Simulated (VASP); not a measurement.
# SnF4 (I4/mmm) in VASP: a series of runs

Runs on SnF4. Level: PBEsol. Tasks: single point.

All numbers are computed with VASP 6.6.1; they aren't measurements. Logs are shortened: lines on timing, memory, paths and dates and some standing lists are left out, and cuts for length are marked.

## 1. The cell of the first run

It takes space group I4/mmm (No. 139, tetragonal). The conventional cell has a = 4.212 Å, b = 4.212 Å, c = 8.564 Å, α = 90.00°, β = 90.00°, γ = 90.00°. Sn (site symmetry 4/mmm) has 6 F at 2.03 to 2.11 Å within 2.7 Å. F (site symmetry 4mm) has 1 Sn at 2.03 Å within 2.7 Å. Within 2.8 Å of F (site symmetry mmm) lie 2 Sn at 2.11 Å.

## 2. Single point, PBEsol (strain +0.040 along x and y, +0.080 along z)

Contents of INCAR:

```
PREC = Accurate
ENCUT = 520
EDIFF = 1E-6
ISMEAR = 0
SIGMA = 0.05
LREAL = False
LASPH = True
NELM = 100
ALGO = Normal
ISIF = 2
LWAVE = False
LCHARG = False
GGA = PS
NBANDS = 29
```

Contents of KPOINTS:

```
Automatic mesh
0
Gamma
  8 8 8
```

Contents of POSCAR:

```
SnF4
1.0
   -2.1060000000      2.1060000000      4.2822000000
    2.1060000000     -2.1060000000      4.2822000000
    2.1060000000      2.1060000000     -4.2822000000
Sn F
1 4
Direct
    0.0000000000      0.0000000000      0.0000000000
    0.2370000000      0.2370000000      0.0000000000
    0.7630000000      0.7630000000      0.0000000000
    0.5000000000      0.0000000000      0.5000000000
    0.0000000000      0.5000000000      0.5000000000
```

Potentials or basis: VASP PAW PBE potentials, release 64 (Sn_d, F).

Run with:

```bash
> cat potpaw_PBE.64/Sn_d/POTCAR potpaw_PBE.64/F/POTCAR > POTCAR
> mpirun -np 1 vasp_std > vasp.out
```

OUTCAR:

```text
PREC = Accurate
   ENCUT = 520
   EDIFF = 1E-6
   ISMEAR = 0
   LREAL = False
   LASPH = True
   NELM = 100
   ISIF = 2
   GGA = PS

 ion  position               nearest neighbor table
   1  0.000  0.000  0.000-   2 2.03   3 2.03   4 2.11   5 2.11   5 2.11   4 2.11
   2  0.237  0.237  0.000-   1 2.03
   3  0.763  0.763  0.000-   1 2.03
   4  0.500  0.000  0.500-   1 2.11   1 2.11
   5  0.000  0.500  0.500-   1 2.11   1 2.11

  LATTYP: Found a body centered tetragonal cell.
 ALAT       =     4.2120000000
 C/A-ratio  =     2.0333333333

  Lattice vectors:

 A1 = (  -2.1060000000,   2.1060000000,   4.2822000000)
 A2 = (   2.1060000000,  -2.1060000000,   4.2822000000)
 A3 = (   2.1060000000,   2.1060000000,  -4.2822000000)

Analysis of symmetry for initial positions (statically):
=====================================================================
 Subroutine PRICEL returns:
 Original cell was already a primitive cell.

 Routine SETGRP: Setting up the symmetry group for a
 body centered tetragonal supercell.

 Subroutine GETGRP returns: Found 16 space group operations
 (whereof 16 operations were pure point group operations)
 out of a pool of 16 trial point group operations.

The static configuration has the point symmetry D_4h.

Analysis of symmetry for dynamics (positions and initial velocities):
=====================================================================
 Subroutine PRICEL returns:
 Original cell was already a primitive cell.

 Routine SETGRP: Setting up the symmetry group for a
 body centered tetragonal supercell.

 Subroutine GETGRP returns: Found 16 space group operations
 (whereof 16 operations were pure point group operations)
 out of a pool of 16 trial point group operations.

The dynamic configuration has the point symmetry D_4h.

 Subroutine INISYM returns: Found 16 space group operations
 (whereof 16 operations are pure point group operations),
 and found     1 'primitive' translations

----------------------------------------------------------------------------------------

                                     Primitive cell

  volume of cell :      75.9703

  direct lattice vectors                    reciprocal lattice vectors
    -2.106000000  2.106000000  4.282200000     0.000000000  0.237416904  0.116762412
     2.106000000 -2.106000000  4.282200000     0.237416904  0.000000000  0.116762412
[... 91 lines left out ...]
   EDIFF  = 0.1E-05   stopping-criterion for ELM
   LREAL  =      F    real-space projection
   EDIFFG = 0.1E-04   stopping-criterion for IOM
   NSW    =      0    number of steps for IOM
   IBRION =     -1    ionic relax: 0-MD 1-quasi-New 2-CG
   NFREE  =      0    steps in history (QN), initial steepest desc. (CG)
   ISIF   =      2    stress and relaxation
   ISYM   =      2    0-nonsym 1-usesym 2-fastsym
   POTIM  = 0.5000    time-step for ionic-motion
   TEBEG  =    0.0;   TEEND  =   0.0 temperature during run
   PSTRESS=    0.0 pullay stress
   NELECT =      42.0000    total number of electrons
   NUPDOWN=      -1.0000    fix difference up-down
   EMIN   =  10.00;   EMAX   =-10.00  energy-range for DOS
   EFERMI =   0.00;   METHOD = LEGACY
   ISMEAR =     0;   SIGMA  =   0.05  broadening in eV -4-tet -1-fermi 0-gaus
   EFERMI_NEDOS =   21; number of points for ismear=-14 and -15
   IALGO  =     38    algorithm
   IMIX   =      4    mixing-type and parameters
     AMIX     =   0.40;   BMIX     =  1.00
     AMIX_MAG =   1.60;   BMIX_MAG =  1.00
  volume/ion in A,a.u.               =      15.19       102.53
  Fermi-wavevector in a.u.,A,eV,Ry     =   1.343621  2.539075 24.562825  1.805317
  Thomas-Fermi vector in A             =   2.471680
   LORBIT       =      0    0 simple, 1 ext, 2 COOP (PROOUT), +10 PAW based schemes
   GGA     = PS    functional components
   LHFCALC =     F    Hartree Fock is set to
   AEXX    =    0.0000 exact exchange contribution
   IVDW    =     0    specifies the selected vdW correction
   LEPSILON=     F    determine dielectric tensor
   LRPA    =     F    only Hartree local field effects (RPA)
 non-spin polarized calculation
 Gauss-broadening in eV      SIGMA  =   0.05
  energy-cutoff  :      520.00
  volume of cell :       75.97
 maximum number of plane-waves:      2071
   NGX = 19   NGY = 19   NGZ = 19

 number of electron      42.0000034 magnetization

 Free energy of the ion-electron system (eV)
  ---------------------------------------------------
  ext. energy  EPLUGINS =         0.00000000
  ---------------------------------------------------
  free energy    TOTEN  =       -23.42391335 eV

  energy without entropy =      -23.42391335  energy(sigma->0) =      -23.42391335

 E-fermi :  -0.8224     XC(G=0):  -9.1705

 val. band max:       -1.0949771844   @ k =   0.5000   0.5000   0.0000
 cond. band min:       0.7304664004   @ k =   0.0000   0.0000   0.0000
 fundamental gap:      1.8254435848
 Fermi energy:        -0.8224373092

 k-point     1 :       0.0000    0.0000    0.0000
  band No.  band energies     occupation
      1     -23.2564      2.00000
      2     -23.0703      2.00000
      3     -21.9404      2.00000
      4     -20.9327      2.00000
      5     -20.7760      2.00000
      6     -20.7760      2.00000
[... 757 lines left out ...]
     28      13.5945      0.00000
     29      14.7022      0.00000

 [... further k-points ...]

------------------------ aborting loop because EDIFF is reached ----------------------------------------

  FORCE on cell =-STRESS in cart. coord.  units (eV):
  Direction    XX          YY          ZZ          XY          YZ          ZX
  --------------------------------------------------------------------------------------
  -------------------------------------------------------------------------------------
  Total       -3.1309110     -3.1309110    -10.0806746      0.0000000      0.0000000      0.0000000
  in kB      -66.0294436    -66.0294436   -212.5966944      0.0000000      0.0000000      0.0000000
  external PRESSURE =    -114.8851938 kB  Pullay stress =       0.0000000 kB

 VOLUME and BASIS-vectors are now :
 -----------------------------------------------------------------------------
  energy-cutoff  :      520.00
  volume of cell :       75.97
      direct lattice vectors                 reciprocal lattice vectors
    -2.106000000  2.106000000  4.282200000     0.000000000  0.237416904  0.116762412
     2.106000000 -2.106000000  4.282200000     0.237416904  0.000000000  0.116762412
     2.106000000  2.106000000 -4.282200000     0.237416904  0.237416904  0.000000000

 POSITION                                       TOTAL-FORCE (eV/Angst)
 -----------------------------------------------------------------------------------
      0.00000      0.00000      0.00000        -0.000000     -0.000000     -0.000000
      0.00000      0.00000      2.02976        -0.000000     -0.000000     -2.310051
      0.00000      0.00000      6.53464         0.000000      0.000000      2.310051
      0.00000      2.10600      0.00000        -0.000000     -0.000000     -0.000000
      2.10600      0.00000      0.00000        -0.000000     -0.000000      0.000000
 -----------------------------------------------------------------------------------
    total drift:                                0.000000      0.000000     -0.000000

  FREE ENERGIE OF THE ION-ELECTRON SYSTEM (eV)
  ---------------------------------------------------
  free  energy   TOTEN  =       -23.4239133499 eV

  energy  without entropy=      -23.4239133499  energy(sigma->0) =      -23.42391335
```

OSZICAR:

```text
N       E                     dE             d eps       ncg     rms          rms(c)
DAV:   1     0.500799692688E+03    0.50080E+03   -0.21862E+04  3659   0.187E+03
DAV:   2     0.331175388305E+02   -0.46768E+03   -0.44343E+03  3990   0.560E+02
DAV:   3    -0.243641717571E+02   -0.57482E+02   -0.57033E+02  3815   0.168E+02
DAV:   4    -0.263446374828E+02   -0.19805E+01   -0.19771E+01  4062   0.347E+01
DAV:   5    -0.263947094865E+02   -0.50072E-01   -0.50069E-01  4050   0.552E+00    0.988E+00
DAV:   6    -0.236388905117E+02    0.27558E+01   -0.74852E+00  4976   0.347E+01    0.483E+00
DAV:   7    -0.234968555474E+02    0.14203E+00   -0.51230E-01  4214   0.540E+00    0.235E+00
DAV:   8    -0.234233017874E+02    0.73554E-01   -0.12345E-01  4402   0.481E+00    0.496E-01
DAV:   9    -0.234233532390E+02   -0.51452E-04   -0.20829E-02  5187   0.139E+00    0.184E-01
DAV:  10    -0.234238090066E+02   -0.45577E-03   -0.38137E-03  4322   0.539E-01    0.879E-02
DAV:  11    -0.234238918580E+02   -0.82851E-04   -0.25791E-04  4339   0.173E-01    0.288E-02
DAV:  12    -0.234239122765E+02   -0.20419E-04   -0.34218E-05  4390   0.122E-01    0.106E-02
DAV:  13    -0.234239124915E+02   -0.21498E-06   -0.10285E-05  4040   0.274E-02    0.306E-03
DAV:  14    -0.234239133499E+02   -0.85837E-06   -0.11987E-06  3038   0.136E-02
   1 F= -.23423913E+02 E0= -.23423913E+02  d E =-.146191E-16
```

stdout:

```text
POSCAR found type information on POSCAR SnF
 POSCAR found :  2 types and       5 ions
 scaLAPACK will be used
 -----------------------------------------------------------------------------
|                                                                             |
|                                                                             |
|     You enforced a specific xc type in the INCAR file but a different       |
|     I HOPE YOU KNOW WHAT YOU ARE DOING!                                     |
|                                                                             |
 -----------------------------------------------------------------------------

 LDA part: xc-table for (Slater+PW92), standard interpolation
 POSCAR, INCAR and KPOINTS ok, starting setup
 FFT: planning ... GRIDC
 FFT: planning ... GRID_SOFT
 FFT: planning ... GRID
 WAVECAR not read
 entering main loop
```

It took 71 s on 1 thread of Intel Xeon 6975P-C (Granite Rapids), shared host; peak memory 0.29 GiB.

What came out:

```
Free energy            : -23.4239 eV
Pressure               : -11.5 GPa
Largest force          : 2.310 eV/Å
Band gap on the k mesh : 1.83 eV (least direct gap 1.99 eV)
```

Forces in eV/Å, atoms in the order of the input:
```
Sn   0.000  0.000  0.000
F    0.000  0.000 -2.310
F    0.000  0.000  2.310
F    0.000  0.000  0.000
F    0.000  0.000  0.000
```

Levels at points of the mesh, in eV from the valence-band top:
| k point | band 19 | band 20 | band 21 | band 22 | band 23 | band 24 |
| --- | --- | --- | --- | --- | --- | --- |
| (0.00, 0.00, 0.00) | -1.00 | -0.17 | -0.17 | 1.83 | 10.52 | 11.03 |
| (0.50, 0.00, 0.00) | -0.59 | -0.54 | -0.48 | 4.03 | 7.89 | 9.99 |
| (0.50, 0.50, 0.00) | -0.71 | -0.18 | 0.00 | 5.62 | 7.37 | 7.79 |
| (0.50, 0.50, 0.50) | -0.90 | -0.13 | -0.13 | 2.61 | 8.99 | 11.35 |

Caveat: the cell differs from its parent crystal (strain +0.040 along x and y, +0.080 along z); the stress differs along the axes, from -21 to -7 GPa; the PAW data sets were made with another functional, which shifts forces and pressure a little; spin-orbit coupling is left out, which moves the levels of the heavy elements.

(Part 1 of 2 ends here.)
